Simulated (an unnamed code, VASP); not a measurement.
# Ga27P27H (start site: H_i (bond centre, by P)) in two plane-wave programs

Wanted: the spread between two codes on one cell, functional and k mesh. The cell is taken from a series of runs on this material, whose earlier steps may have relaxed, scaled, displaced or heated it; both programs get it as it stands.

Calculated with the unnamed code; plane waves, with VASP 6.6.1 beside it; r2SCAN.

### 1. Set-up

The cell holds 55 atoms: 27 Ga, 27 P and 1 H. Its edges and angles: a = 11.565 Å, b = 11.565 Å, c = 11.565 Å, α = 60.0°, β = 60.0°, γ = 60.0°. It derives from GaP (GaP (F-43m)). Nearest the centre at fractional (0.625, 0.625, 0.292): H55 at 0.16 Å, Ga26 at 1.52 Å, P40 at 1.72 Å, P43 at 3.03 Å, P49 at 3.03 Å, P41 at 3.03 Å, Ga25 at 3.06 Å, Ga17 at 3.06 Å.

Coordinates:

```xyz
55
Lattice="0.0000 8.1774 8.1774 8.1774 0.0000 8.1774 8.1774 8.1774 0.0000" Properties=species:S:1:pos:R:3 pbc="T T T"
Ga    0.0119    0.0133    0.0028
Ga    2.7343    2.7358    0.0070
Ga    5.4586    5.4602    0.0018
Ga    2.7322    8.1822   10.9010
Ga    5.4639   10.9146   10.8991
Ga    8.1894    5.4613    2.7322
Ga    5.4638    8.1803   13.6337
Ga    8.1885    2.7406    5.4593
Ga   10.9116    5.4656    5.4547
Ga    8.1807    2.7336   10.9011
Ga   10.9130    5.4656   10.8993
Ga    5.4597    8.1908    2.7322
Ga    2.7281    2.7294    5.4483
Ga    5.4535    5.4545    5.4458
Ga    8.1808    8.1823    5.4524
Ga    5.4535    2.7271    8.1733
Ga    8.1983    5.3902    8.1088
Ga   10.9130    8.1807    8.1846
Ga    8.1792    5.4656   13.6339
Ga    2.7400    8.1897    5.4602
Ga    5.4642   10.9133    5.4548
Ga    2.7259    5.4549    8.1734
Ga    5.3896    8.1999    8.1095
Ga    8.1794   10.9148    8.1846
Ga   13.5674   13.5687   10.9190
Ga    8.3757    8.3766   11.0951
Ga   10.9182   10.9196   10.9083
P     4.0898    4.0913    4.0815
P     6.8192    6.8206    4.0900
P     9.5431    9.5444    4.0858
P     6.8103    4.0661    6.7847
P     9.5461    6.8241    6.8188
P    12.2672    9.5403    6.8103
P     9.5459    4.0999    9.5427
P    12.2781    6.8251    9.5440
P    14.9966    9.5487    9.5394
P     4.0656    6.8115    6.7854
P     6.8228    9.5478    6.8188
P     9.5391   12.2688    6.8103
P     6.5048    6.5056    9.2241
P     9.5842    9.5858    9.5348
P    12.2437   12.2448    9.5301
P     9.5835    6.8156   12.3041
P    12.2743    9.5526   12.2713
P    15.0001   12.2773   12.2667
P     4.0984    9.5475    9.5426
P     6.8237   12.2797    9.5440
P     9.5473   14.9980    9.5394
P     6.8139    9.5844   12.3034
P     9.5512   12.2756   12.2711
P    12.2758   15.0013   12.2666
P     9.5510    9.5523   14.9945
P    12.2743   12.2757   14.9946
P    15.0010   15.0025   14.9987
H     7.4092    7.4089   10.1261
```

### 2. The unnamed code: single point, r2SCAN

The unnamed code runs on its PAW soft_1 files.

A single point takes one fixed geometry, so differences don't come from the geometry; what else differs is listed under the comparison.

input.yaml

```yaml
crystal:
  checkpoint: "../q0_M1.relax.run"
  host: checkpoint
basis:
  ecutwfc: 500
  xc_grid: 2
hamiltonian:
  xc: r2scan
  pseudopotentials: { kind: paw, paw: { folder: soft_1 } }
kpoints:
  mp_grid: { grid: [2, 2, 2], shift: [0.5, 0.5, 0.5] }
magnetization:
  spin_polarized: true
  initial_magnetization: 1
  spin_locking: { lock_magnetization: hard }
scf:
  occupations: { method: fixed }
  max_iter: 60
output:
  forces: true
  charged_corrections:
    epsilon: 10.68
    static_epsilon: 12.72
    defect_position: [0.625, 0.625, 0.291667]
  eigenvalues: true
  eigenstates: { localisation: true }
  efg: {}
checkpoint:
  read: "../q0_M1.relax.run"
  write: "../q0_M1.semi.run"
  compress: false
  write_wavefunctions: false
  write_every: 100000
```

The run is started by

```console
$ dft run input.yaml --threads 32 --pin off --max-ram 84787MiB --backend cuda --events-out ev --progress --plain --runs-dir out --max-vram 78GiB
```

Numbers of over 12 decimals in the logs are rounded to 6 here.

The program printed:

```text
Warning: This run holds its total moment fixed (magnetization.spin_locking.lock_magnetization: hard) and mixes its density by anderson or broyden (scf.mixing.algorithm, typed or taken by auto). Slabs with a fixed moment have converged under broyden above another state at the same moment, at the default mixing steps and at smaller ones, and under scf.lower_state_search: standard, light or off a state that such a mixer
crystal.checkpoint: the structure is that of <dir>, a `relax` run, at its step 7: its result, under r2scan at a charge of 0 e; 55 atoms read, 0 with a starting moment; crystal.structure_sha256 for this input is
Engine: dft, aarch64-unknown-linux-gnu
Pseudopotentials: kind: paw
Pseudopotential: Ga, paw, valence charge 13, recommended cutoff 500 eV (meta_gga), soft_1/Ga.paw
Pseudopotential: P, paw, valence charge 5, recommended cutoff 500 eV (meta_gga), soft_1/P.paw
Pseudopotential: H, paw, valence charge 1, recommended cutoff 500 eV (meta_gga), soft_1/H.paw
Functional definition: r2SCAN
  parameter k0 = 0.174
  parameter k1 = 0.065
  parameter a1 = 4.9479
  exchange = r2scan_x(k0 = k0, k1 = k1, a1 = a1)
  correlation = r2scan_c
device memory: the entry about to start is reckoned to put 24.9 GiB on a device that reports 160.8 GiB free (of which the cap on the GPU budget leaves the run 78.0 GiB)
GPU FFT provider: cuFFT
GPU libraries: cuBLAS 13.8.1, cuFFT 12.4.0, cuSOLVER 12.3.2
GPU matrix products: emulated (plane waves: as basis.precision tells), large ones in fixed point in workspaces of 1.00 GiB
Crystal: 55 atoms, lattice volume = 1093.658 Å³
Basis set: ecut = 500 eV, 27725 PW (Γ), exchange–correlation on 180×180×180 points (8 copies of the dense FFT grid, shifted against one another)
Bands: 299, of which v1, the nominal top of the filled ones, is band 244 counted from 1 (243 counted from 0)
Symmetry: 1 space group operations
Space group: P1 (ITA 1), of the structure as read, at distance tolerance 1.0e-4 Å
Magnetic group: BNS 1.1 (UNI 1), of the structure as read, at distance tolerance 1.0e-4 Å
k-points: 4 of 8 (time reversal used)
Non-local potential: Ga, projectors of the file, l = 0: 2, l = 1: 2, l = 2: 3, l = 3: 1
Non-local potential: P, projectors of the file, l = 0: 2, l = 1: 2, l = 2: 1
Non-local potential: H, projectors of the file, l = 0: 2, l = 1: 1
PAW form: soft (Blöchl's): semilocal exchange-correlation on the pseudo side does not see the compensation charge
PAW frozen core: Ga, regenerated for the run's functional (the file was generated under x = pbe(κ = 0.804, μ = 0.219515), c = pbe(β = 0.066725))
PAW frozen core: P, regenerated for the run's functional (the file was generated under x = pbe(κ = 0.804, μ = 0.219515), c = pbe(β = 0.066725))
PAW one-centre angular grid: Ga, 590 points (default); XC on 160 Gauss nodes
PAW one-centre angular grid: P, 302 points (default); XC on 160 Gauss nodes
PAW one-centre angular grid: H, 302 points (default); XC on 160 Gauss nodes
Initial density: read from a saved state, or passed on in memory by an earlier SCF of this step, an earlier step, the calling program or the single point that the run made first
Stability of the state it starts from, as read at its close in the collinear treatment: not read, because the mixer in use, unlike msr1, does not test its closes by its own steps (another_mixer); its run was given moments
Starting moments: Σ|m| = 1 μB on 55 of 55 sites; this step starts from the density that it was given
Initial wavefunctions: those read from a saved state, or passed on in memory by an earlier step or the calling program
GPU buffer pool allocated for 729000 grid points (all kernels)
GPU transforms: local potential and band sums: pruned to the plane-wave sphere, on 90×90×90
Functional: x = r2scan, c = r2scan; τ floored in thin density (d = 2e-4 eV/Å³)
SCF iter   1: F=—  HF=-122876.961202 eV  |Δ(HF+E_count)|=         —  Δρ=5.18e-7 (↑5.18e-7 ↓5.18e-7)  dr2=1.00e-8  dr2_τ=4.96e-11  dr2_m=2.63e-11  M=1.000 μB ∫|m|=1.126 μB  Hψ=5888
preconditioner: auto → Resta (q_TF=auto, 2.384 Å⁻¹)  ε∞=3.9  [insulator: Δε(μ)=0.541 eV  Ē_g=14.579 eV  n_scr=258 (ndim 8)  ℏωp=24.8 eV  f_vac=0.009  ε∞_Penn≈3.9]
spin=Collinear: Resta preconditioning applied to the charge; magnetization (m = ρ↑ − ρ↓) channel mixes plain (no charge-response kernel on spin).
SCF iter   2: F=-122876.961202 eV  HF=-122876.961202 eV  |Δ(HF+E_count)|=   5.24e-9  Δρ=4.06e-7 (↑4.06e-7 ↓4.05e-7)  dr2=6.33e-9  dr2_τ=2.95e-11  dr2_m=2.05e-12  M=1.000 μB ∫|m|=1.126 μB  Hψ=4231
SCF 1 converged in 2 iterations: F = -122876.961202 eV  dr2 = 6.33e-9
  greatest PAW one-centre occupation: 0.993 electrons in one spin orbital (limit 2), on the Ga atom at site 48 (counted from 0), in its partial waves of l = 2
this state was not tested for a lower state beside it, because the mixer in use, unlike msr1, does not test its closes by its own steps (another_mixer; see scf.mixing.algorithm and scf.lower_state_search)
SCF converged after 2 iterations
Magnetization: 1.0000 μB (244.0000 up, 243.0000 down)
Absolute magnetization: 1.1262 μB (∫|ρ↑−ρ↓|, with the PAW one-centre terms)
Spin contamination: 0.0059 ħ² per cell (⟨S²⟩ above its minimum at these occupations)
Per-site moments (μB) at R_I (Å): [(0.000293682, 0.973209), (-0.000331116, 0.973639), (0.00121111, 0.973583), (0.000324088, 0.973024), (0.00020006, 0.973087), (0.000745196, 0.973450), (0.000107309, 0.973027), (0.00995475, 0.959716), (0.000556803, 0
Free energy (F): -122876.961202 eV
Harris-Foulkes:  -122876.961202 eV  (|F-HF|=6.98e-9)
Internal energy: -122876.961202 eV  (E = F + TS)
E sigma→0 (E₀):  -122876.961202 eV
Fermi energy:    8.355928 (↑ 8.355928, ↓ 6.750763) eV
--- Per-component energies (eV) ---
  E_band       = -1827.820586
  E_kinetic    = 4883.259751
  E_local      = -45379.881047  (includes V_loc(G=0)·N_el)
  E_nonlocal   = -1593.502821
  E_hartree    = 27533.897907
  E_xc         = -3406.967676
  E_vxc        = -3342.127164  (∫ρ·V_xc dr)
  E_paw        = -69471.956761  (= ΣΔE_a)
  E_vpaw       = -11623.612790  (= ΣTr[D̂ρ^β])
  E_aug_tail   = 0.000753  (compensation charges beyond the density's cutoff)
  E_vtau       = 160.246796  (kinetic-family band-sum trace: ∫τ·v_τ [+ j·A + Jᵃ·Aᵃ] dr)
  E_ewald      = -35421.725804
  E_core_change = -20.085504  (= ΣΔE_core)
  E_smearing   = -0.000000  (= −TS)
  E_closure    = -0.000000  (closes the sum)
  Σ components = -122876.961202   (vs F -122876.961202, Δ=0.00e0)
--- Forces (eV/Å), atoms counted from 1 ---
  atom   1  Ga    -0.00023723    -0.00059352     0.00158861
  atom   2  P      0.00006089     0.00006724     0.00134019
  atom   3  Ga     0.00027016     0.00112706    -0.00093953
  atom   4  P     -0.00027891    -0.00069264     0.00036955
  atom   5  Ga    -0.00026946    -0.00077331    -0.00112921
  atom   6  P      0.00011774     0.00030486     0.00046281
  [... 49 more lines of this table ...]
  max |Σ_I F_I| component: 1.15e-3 eV/Å
--- PAW observables at the nuclei: V_zz in 10²¹ V/m², potentials from the cell's mean, atoms counted from 1 ---
  atom   1  Ga V_zz =    +0.337818   η = 0.3130   by run symmetry: allowed
            electrostatic potential = -4130.808409 V   contact ρ = 191361.153724 e/Å³   contact ρ_s (e/Å³): all electrons +0.017791, valence +0.017352
  atom   2  P  V_zz =    +0.148810   η = 0.0857   by run symmetry: allowed
            electrostatic potential = -1494.067698 V   contact ρ = 16086.918310 e/Å³   contact ρ_s (e/Å³): all electrons -0.002030, valence -0.001547
  atom   3  Ga V_zz =    +0.169009   η = 0.0193   by run symmetry: allowed
            electrostatic potential = -4130.807742 V   contact ρ = 191361.265352 e/Å³   contact ρ_s (e/Å³): all electrons +0.138820, valence +0.136340
  [... 104 more lines of this table ...]
--- Band table (eV; the first three rows and the last of 8) ---
  k-point 0 ↑: bands = ["-8.2230", "-8.2229", "-8.2195", "-8.2179", "-8.2157", "-8.2156", "-8.2068", "-8.2061", "-8.2057", "-8.2057", "-8.1982", "-8.1975", "-8.1974", "-8.1912", "-8.1887", "-8.1887", 
  k-point 1 ↑: bands = ["-8.2299", "-8.2246", "-8.2227", "-8.2173", "-8.2155", "-8.2104", "-8.2070", "-8.2066", "-8.2030", "-8.2025", "-8.2014", "-8.1959", "-8.1951", "-8.1921", "-8.1909", "-8.1857", 
  k-point 2 ↑: bands = ["-8.2299", "-8.2247", "-8.2227", "-8.2173", "-8.2154", "-8.2104", "-8.2070", "-8.2066", "-8.2031", "-8.2025", "-8.2014", "-8.1959", "-8.1950", "-8.1922", "-8.1909", "-8.1857", 
  k-point 3 ↓: bands = ["-8.2290", "-8.2241", "-8.2220", "-8.2167", "-8.2148", "-8.2094", "-8.2063", "-8.2057", "-8.2021", "-8.2016", "-8.2005", "-8.1946", "-8.1936", "-8.1906", "-8.1900", "-8.1837",
```

Wall time 8.7 s (1 × NVIDIA GB200 (shared by up to 2 runs) with 32 threads of Arm Neoverse V2, shared host); peak memory 3.1 GiB.

### 3. VASP: single point, r2SCAN

The same cell, functional and mesh now go to VASP, with its own data sets.

Lines of VASP's logs that name or quote its potential files are left out.

INCAR

```
SYSTEM = Ga27P27H
PREC = Accurate
ENCUT = 440
EDIFF = 1E-06
NELM = 200
ISMEAR = 0
SIGMA = 0.01
LREAL = Auto
ALGO = Normal
METAGGA = R2SCAN
LASPH = .TRUE.
NBANDS = 282
ISPIN = 2
MAGMOM = 0 0 0 0 0 0 0 0.01 0 0 0 0 0 0 0 0 0 0 0 0.01 0 0 0 0 0 0.02 0.01 -0 0 0 0.01 0 -0 0 -0 0 0.01 0 -0 0.06 0.02 0.01 0.02 0 0 0 -0 0 0.02 0 0 0 0 -0 0.03
LORBIT = 11
LWAVE = .FALSE.
LCHARG = .FALSE.
ISIF = 2
ISYM = 0
NUPDOWN = 1
GGA_COMPAT = .FALSE.
LMIXTAU = .TRUE.
```

POSCAR

```
Ga27P27H
1.0
    0.0000000000      8.1774375000      8.1774375000
    8.1774375000      0.0000000000      8.1774375000
    8.1774375000      8.1774375000      0.0000000000
Ga P H
27 27 1
Direct
    0.0002600000      0.0000800000      0.0013700000
    0.0005200000      0.0003400000      0.3340300000
    0.0002100000      0.0000100000      0.6675100000
    0.9997600000      0.3333000000      0.0008200000
    0.9996900000      0.3331400000      0.3350300000
    0.0002500000      0.3338600000      0.6676000000
    0.9997100000      0.6675200000      0.0006400000
    0.0007000000      0.6669100000      0.3344400000
    0.0005300000      0.6665100000      0.6678500000
    0.3334800000      0.9995900000      0.0008100000
    0.3333500000      0.9995000000      0.3350300000
    0.3340400000      0.0000700000      0.6675900000
    0.3332100000      0.3330500000      0.0005600000
    0.3330400000      0.3329100000      0.3339800000
    0.3334700000      0.3332900000      0.6671200000
    0.3330400000      0.6664500000      0.0004500000
    0.3241100000      0.6675000000      0.3350500000
    0.3333700000      0.6675000000      0.6670300000
    0.6677100000      0.9995500000      0.0006700000
    0.6670700000      0.0006400000      0.3344300000
    0.6667000000      0.0003500000      0.6678600000
    0.6666200000      0.3328900000      0.0004500000
    0.6676800000      0.3240100000      0.3350700000
    0.6676900000      0.3331900000      0.6670500000
    0.6677100000      0.6675500000      0.9915800000
    0.6784600000      0.6783400000      0.3459000000
    0.6670600000      0.6668900000      0.6682700000
    0.2496500000      0.2494700000      0.2506600000
    0.2501700000      0.2499900000      0.5839100000
    0.2499000000      0.2497400000      0.9172600000
    0.2470500000      0.5826400000      0.2501800000
    0.2504900000      0.5833600000      0.5840100000
    0.2496700000      0.5831400000      0.9169900000
    0.2504900000      0.9164700000      0.2508800000
    0.2501400000      0.9169700000      0.5844900000
    0.2501700000      0.9163800000      0.9175200000
    0.5827800000      0.2469900000      0.2501800000
    0.5835400000      0.2503100000      0.5840400000
    0.5833100000      0.2495000000      0.9170100000
    0.5640500000      0.5639500000      0.2315100000
    0.5830900000      0.5829000000      0.5891300000
    0.5827800000      0.5826400000      0.9146100000
    0.5830800000      0.9215600000      0.2503900000
    0.5839000000      0.9167300000      0.5842700000
    0.5835500000      0.9165200000      0.9178100000
    0.9166500000      0.2502900000      0.2508900000
    0.9171600000      0.2499500000      0.5845000000
    0.9165500000      0.2500000000      0.9175200000
    0.9216800000      0.5828800000      0.2503800000
    0.9168900000      0.5837200000      0.5842700000
    0.9166800000      0.5833800000      0.9178000000
    0.9169000000      0.9167400000      0.2512300000
    0.9169200000      0.9167400000      0.5842500000
    0.9171700000      0.9169900000      0.9174500000
    0.6191300000      0.6191700000      0.2868900000
```

KPOINTS

```
Points of the shifted mesh
8
Reciprocal
 0.2500000000  0.2500000000  0.2500000000 1
 0.2500000000  0.2500000000  0.7500000000 1
 0.2500000000  0.7500000000  0.2500000000 1
 0.2500000000  0.7500000000  0.7500000000 1
 0.7500000000  0.2500000000  0.2500000000 1
 0.7500000000  0.2500000000  0.7500000000 1
 0.7500000000  0.7500000000  0.2500000000 1
 0.7500000000  0.7500000000  0.7500000000 1
```

The projector-augmented-wave data sets are Ga_d, P and H (PBE family, release 64).

The run is started by

```console
$ export OMP_NUM_THREADS=3
$ mpirun -np 1 vasp_std
```

The program printed:

```text
[banner, memory and clock lines left out]
running    1 mpi-ranks, on    1 nodes
[...]
Offloading initialized ...    1 GPUs detected
[...]
|                                                                             |
|               ----> ADVICE to this user running VASP <----                  |
|                                                                             |
|     You enforced a specific xc type in the INCAR file but a different       |
|     [... a line on the potential file left out ...]
|     I HOPE YOU KNOW WHAT YOU ARE DOING!                                     |
|                                                                             |

 LDA part: xc-table for (None), standard interpolation
 POSCAR, INCAR and KPOINTS ok, starting setup
[...]
entering main loop
       N       E                     dE             d eps       ncg     rms          rms(c)
DAV:   1     0.603393921471E+04    0.60339E+04   -0.17848E+05  9160   0.241E+03
DAV:   2     0.945015487121E+03   -0.50889E+04   -0.49564E+04  9072   0.698E+02
DAV:   3    -0.466298356113E+03   -0.14113E+04   -0.13215E+04 10956   0.239E+02
DAV:   4    -0.631642310155E+03   -0.16534E+03   -0.16224E+03 10964   0.776E+01
[...]
DAV:  16    -0.580748652980E+03   -0.68231E-04   -0.26354E-04 14248   0.678E-02    0.194E-02
DAV:  17    -0.580748642160E+03    0.10820E-04   -0.17005E-05 10488   0.123E-02    0.202E-02
DAV:  18    -0.580748642178E+03   -0.18321E-07   -0.96661E-07  5496   0.422E-03
   1 F= -.58074864E+03 E0= -.58074864E+03  d E =-.805662E-20  mag=     1.0000
```

Hardware: 1 × NVIDIA H100 80GB HBM3 (shared with other runs) with 1 MPI rank × 3 threads of AMD EPYC 7R13 (Zen 3), shared host.

From OUTCAR (step 3):

```text
  FREE ENERGIE OF THE ION-ELECTRON SYSTEM (eV)
  ---------------------------------------------------
  free  energy   TOTEN  =      -580.7486421783 eV

  energy  without entropy=     -580.7486421783  energy(sigma->0) =     -580.74864218

 magnetization (x)
# of ion       s       p       d       tot
------------------------------------------
    1        0.000   0.000   0.000   0.000
    2        0.001   0.001   0.000   0.002
    3        0.000   0.000   0.000   0.000
    4        0.000  -0.000   0.000   0.000
    5        0.000  -0.000   0.000   0.001
    6        0.000   0.000   0.000   0.000
    7        0.000  -0.000   0.000   0.001
    8        0.005   0.005   0.002   0.013
    9        0.001   0.001   0.000   0.002
   10        0.000  -0.000   0.000   0.000
   11        0.000  -0.000   0.000   0.001
   12        0.000   0.000   0.000   0.000
   13        0.000   0.000   0.000   0.000
[...]
--------------------------------------------------
tot          0.125   0.359   0.026   0.510

[... 1 further part left out ...]
```

The run ends at a pressure of 0.70 GPa, with forces up to 0.028 eV/Å.

### 4. Comparison

Known differences besides the potentials themselves: VASP starts from the moments at which the unnamed code ended; VASP keeps PBE cores, the unnamed code makes them for the functional; fixed occupations in the unnamed code, narrow Gaussian smearing in VASP; the cutoff is 500 eV in the unnamed code and 440 eV in VASP (PREC = Accurate, projectors in real space); site moments are counted in spheres of each program's own size. Total energies have different zeros and are not compared.

Compared:

| quantity | unnamed code | VASP | difference |
| --- | --- | --- | --- |
| total moment, fixed by the input (μB) | 1.00 | 1.00 | 0.00 |
| moment on P40 (μB) | 0.06 | 0.19 | -0.12 |
| moment on Ga26 (μB) | 0.02 | 0.16 | -0.14 |

The largest component of a force difference here is 16 meV/Å. The two runs ended with unlike total or site moments, perhaps in different magnetic states; the other differences may follow from that, so they don't measure the programs' precision.

### 5. What came out

```yaml
difference_in_moment_on_ga26_single_point_r2scan: -0.14 μB
```

**Reading.** The difference in moment on Ga26 is -0.14 μB (single point, r2SCAN). The runs of the single point, r2SCAN pair ended with unlike moments, so it says little about numerical agreement. What causes the difference of the single point, r2SCAN pair stays open here. How closely two codes agree says nothing of how well the functional describes the real material.

[Lines on the potential files, build, host, timing and source positions are cut from VASP's logs without a mark.]

[Logs are printed without paths, hosts, clocks, repeated set-up lines and the standing remarks that a program may print on its own settings, such as how far it seeks lower states.]

[Hosts, paths, dates, database ids (printed as entryN), source tags and the programs' standing remarks are cut or masked in the printed files.]

[VASP runs that did not converge can be left out without a line of their own.]
